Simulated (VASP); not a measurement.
Shape and ions are relaxed at each volume.

Given:

Space group P6₃mc (No. 186); a = 3.339 Å, b = 3.339 Å, c = 5.409 Å, α = 90.00°, β = 90.00°, γ = 120.00°

```csv
atom,site,symmetry,x,y,z
Zn,2b,3m.,0.3333,0.6667,0.0019
O,2b,3m.,0.3333,0.6667,0.3801
```

Method: vdW-DF2, VASP's PBE PAW potentials (set 64) (plane waves; VASP 6.6.1). Run with 520 eV cut-off, 8×8×4 Γ-centred mesh, Gaussian smearing of 0.050 eV, potentials Zn O.

Give the energy at these volumes per atom, relative to the lowest: 12.25, 12.64, 13.04, 13.43, 13.82 Å³.

20.1, 5.0, 0.0, 3.7, 14.6 meV/atom. A third-order Birch-Murnaghan fit gives B0 = 117 GPa and B0′ = 4.6.

Measured: bulk modulus 143 GPa (computed value off by -18.4 %), as given by Cormac Toher et al., Physical Review Materials (2017), arXiv:1611.05714. The calculation is for a static lattice, while the measured bulk modulus holds thermal and zero-point effects. These usually soften a crystal, so they don't explain why the computed value is too low.

The compound is ZnO in the wurtzite structure. It was relaxed first, which changed the volume by +10 %.
